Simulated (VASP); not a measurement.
# EuAlSi (P-6m2) in VASP: single point with PBEsol

Aim: the single point of EuAlSi with PBEsol.

Everything below comes from runs of VASP 6.6.1. Logs are shortened: lines on timing, memory, paths and dates and some standing lists are left out, and cuts for length are marked.

## Step 1: The cell of the first run

Symmetry: P-6m2, No. 187, hexagonal system. Conventional cell: a = 4.202 Å, b = 4.202 Å, c = 4.224 Å, α = 90.00°, β = 90.00°, γ = 120.00°. Within 3.2 Å of Al (site symmetry -6m2) lie 3 Si at 2.43 Å. Eu (site symmetry -6m2) has 6 Si at 3.22 Å and 6 Al at 3.22 Å within 4.2 Å. Si (site symmetry -6m2) has 3 Al at 2.43 Å within 3.2 Å.

## Step 2: Single point, PBEsol, collinear spin, ferromagnetic start

INCAR reads:

```
SYSTEM = EuAlSi
PREC     = Accurate       ! precision mode
ENCUT    = 520            ! plane-wave cutoff, eV
EDIFF    = 1E-7           ! SCF threshold, eV
ISMEAR   = 0              ! smearing method
SIGMA    = 0.05           ! smearing width, eV
LREAL    = .False.        ! projectors in reciprocal space
LASPH    = .True.         ! aspherical terms in the spheres
NELM     = 150            ! most SCF steps
ALGO     = Normal         ! electronic algorithm
ISIF     = 2              ! what is computed and relaxed
LWAVE    = .False.        ! write WAVECAR
LCHARG   = .True.         ! write CHGCAR
ISPIN    = 2              ! spin polarisation
MAGMOM   = 0 7.4 0        ! initial moments
LORBIT   = 11             ! projections on sites
LMAXMIX  = 6              ! l up to which the mixer works
GGA      = PS             ! functional
LELF     = .True.         ! ELF
LVHAR    = .True.       
NBANDS   = 23             ! bands
```

KPOINTS reads:

```
Automatic mesh
0
Gamma
  9 9 8
  0 0 0
```

POSCAR reads:

```
EuAlSi
1.0
    4.2017893051     -0.0000000029      0.0000000000
   -2.1008946501      3.6388562810      0.0000000000
    0.0000000000      0.0000000000      4.2236025367
Al Eu Si
1 1 1
Direct
    0.6666666667      0.3333333333      0.5000000000
    0.0000000000      0.0000000000      0.0000000000
    0.3333333333      0.6666666667      0.5000000000
```

Potentials or basis: VASP PAW PBE potentials, release 64 (Al, Eu, Si).

Launch:

```console
> cat potpaw_PBE.64/Al/POTCAR potpaw_PBE.64/Eu/POTCAR potpaw_PBE.64/Si/POTCAR > POTCAR
> mpirun -np 1 vasp_std > vasp.out
```

OUTCAR:

```text
SYSTEM = EuAlSi
   PREC = Accurate
   ENCUT = 520
   EDIFF = 1E-7
   ISMEAR = 0
   LREAL = .False.
   LASPH = .True.
   NELM = 150
   ISIF = 2
   ISPIN = 2
   LORBIT = 11
   GGA = PS

 ion  position               nearest neighbor table
   1  0.667  0.333  0.500-   3 2.43   3 2.43   3 2.43   2 3.22   2 3.22   2 3.22   2 3.22   2 3.22
                             2 3.22
   2  0.000  0.000  0.000-   1 3.22   3 3.22   1 3.22   3 3.22   1 3.22   1 3.22   3 3.22   3 3.22
                             1 3.22   1 3.22   3 3.22   3 3.22
   3  0.333  0.667  0.500-   1 2.43   1 2.43   1 2.43   2 3.22   2 3.22   2 3.22   2 3.22   2 3.22
                             2 3.22

  LATTYP: Found a hexagonal cell.
 ALAT       =     4.2017893051
 C/A-ratio  =     1.0051914149

  Lattice vectors:

 A1 = (   4.2017893051,  -0.0000000029,   0.0000000000)
 A2 = (  -2.1008946501,   3.6388562810,   0.0000000000)
 A3 = (   0.0000000000,   0.0000000000,   4.2236025367)

Analysis of symmetry for initial positions (statically):
=====================================================================
 Subroutine PRICEL returns:
 Original cell was already a primitive cell.

 Routine SETGRP: Setting up the symmetry group for a
 hexagonal supercell.

 Subroutine GETGRP returns: Found 12 space group operations
 (whereof 12 operations were pure point group operations)
 out of a pool of 24 trial point group operations.

The static configuration has the point symmetry D_3h.

Analysis of symmetry for dynamics (positions and initial velocities):
=====================================================================
 Subroutine PRICEL returns:
 Original cell was already a primitive cell.

 Routine SETGRP: Setting up the symmetry group for a
 hexagonal supercell.

 Subroutine GETGRP returns: Found 12 space group operations
 (whereof 12 operations were pure point group operations)
 out of a pool of 24 trial point group operations.

The dynamic configuration has the point symmetry D_3h.

Analysis of structural, dynamic, and magnetic symmetry:
=====================================================================
 Subroutine PRICEL returns:
 Original cell was already a primitive cell.

 Routine SETGRP: Setting up the symmetry group for a
 hexagonal supercell.

 Subroutine GETGRP returns: Found 12 space group operations
 (whereof 12 operations were pure point group operations)
 out of a pool of 24 trial point group operations.

[... 127 lines left out ...]
   GGA     = PS    functional components
   LHFCALC =     F    Hartree Fock is set to
   AEXX    =    0.0000 exact exchange contribution
   IVDW    =     0    specifies the selected vdW correction
   LEPSILON=     F    determine dielectric tensor
   LRPA    =     F    only Hartree local field effects (RPA)
 spin polarized calculation
 Gauss-broadening in eV      SIGMA  =   0.05
  energy-cutoff  :      520.00
  volume of cell :       64.58
 maximum number of plane-waves:      1758
 NGX is ok and might be reduce to    32
   NGX = 15   NGY = 15   NGZ = 15

 number of electron      24.0000003 magnetization       6.9503457

 Free energy of the ion-electron system (eV)
  ---------------------------------------------------
  ext. energy  EPLUGINS =         0.00000000
  ---------------------------------------------------
  free energy    TOTEN  =       -23.21958297 eV

  energy without entropy =      -23.21598739  energy(sigma->0) =      -23.21778518

 E-fermi :   5.1644     XC(G=0): -10.3121

 val. band max:        5.1643281556   @ k =   0.1111   0.0000   0.0000
 cond. band min:       5.1660267457   @ k =   0.2222   0.2222   0.2500
 fundamental gap:      0.0016985900
 Fermi energy:         5.1644361506

 spin component 1

 k-point     1 :       0.0000    0.0000    0.0000
  band No.  band energies     occupation
      1     -35.8570      1.00000
      2     -14.6357      1.00000
      3     -14.4849      1.00000
      4     -14.4849      1.00000
      5      -4.8025      1.00000
      6       3.4210      1.00000
[... 613 lines left out ...]
     22      11.4234      0.00000
     23      12.3097      0.00000

 [... further k-points ...]

 spin component 2

 k-point     1 :       0.0000    0.0000    0.0000
  band No.  band energies     occupation
      1     -32.8619      1.00000
      2     -12.4588      1.00000
      3     -12.2855      1.00000
      4     -12.2855      1.00000
      5      -4.6787      1.00000
      6       3.5583      1.00000
[... 613 lines left out ...]
     22      11.9805      0.00000
     23      12.9090      0.00000

 [... further k-points ...]

------------------------ aborting loop because EDIFF is reached ----------------------------------------

  FORCE on cell =-STRESS in cart. coord.  units (eV):
  Direction    XX          YY          ZZ          XY          YZ          ZX
  --------------------------------------------------------------------------------------
  -------------------------------------------------------------------------------------
  Total       -0.0231602     -0.0231602     -0.0917892      0.0000000     -0.0000000      0.0000000
  in kB       -0.5746061     -0.5746061     -2.2772974      0.0000000     -0.0000000      0.0000000
  external PRESSURE =      -1.1421699 kB  Pullay stress =       0.0000000 kB

 VOLUME and BASIS-vectors are now :
 -----------------------------------------------------------------------------
  energy-cutoff  :      520.00
  volume of cell :       64.58
      direct lattice vectors                 reciprocal lattice vectors
     4.201789305 -0.000000003  0.000000000     0.237993847  0.137405811  0.000000000
    -2.100894650  3.638856281  0.000000000     0.000000000  0.274811623  0.000000000
     0.000000000  0.000000000  4.223602537     0.000000000  0.000000000  0.236764703

 POSITION                                       TOTAL-FORCE (eV/Angst)
 -----------------------------------------------------------------------------------
      2.10089      1.21295      2.11180        -0.000000      0.000000      0.000000
      0.00000      0.00000      0.00000         0.000000      0.000000      0.000000
      0.00000      2.42590      2.11180         0.000000      0.000000      0.000000
 -----------------------------------------------------------------------------------
    total drift:                                0.000000     -0.000000      0.000000

  FREE ENERGIE OF THE ION-ELECTRON SYSTEM (eV)
  ---------------------------------------------------
  free  energy   TOTEN  =       -23.2195829698 eV

  energy  without entropy=      -23.2159873925  energy(sigma->0) =      -23.21778518

 total charge

# of ion       s       p       d       f       tot
--------------------------------------------------
    1        0.416   0.420   0.000   0.000   0.836
    2        2.033   5.706   0.456   6.506  14.700
    3        0.750   0.938   0.000   0.000   1.688
--------------------------------------------------
tot          3.198   7.064   0.456   6.506  17.224

 magnetization (x)

# of ion       s       p       d       f       tot
--------------------------------------------------
    1       -0.002   0.005   0.000   0.000   0.004
    2       -0.009  -0.095   0.110   6.481   6.486
    3       -0.006  -0.019   0.000   0.000  -0.024
--------------------------------------------------
tot         -0.017  -0.108   0.110   6.481   6.465
```

Run time: 5.5 min. Hardware: 1 thread of Intel Xeon 8259CL, shared host; peak memory 0.32 GiB.

What came out:

```
Free energy                                           : -23.2196 eV
Pressure                                              : -0.1 GPa
Net moment                                            : 6.95 μB per cell
Site moments                                          : Al +0.00; Eu +6.49; Si -0.02 μB
Valence electrons inside the program's atomic spheres : Al 0.84; Eu 14.70; Si 1.69
```

Caveat: the PAW data sets were made with another functional, which shifts forces and pressure a little; spin-orbit coupling is left out, which moves the levels of the heavy elements; without U or exact exchange the f levels are misplaced, which can shift volumes.
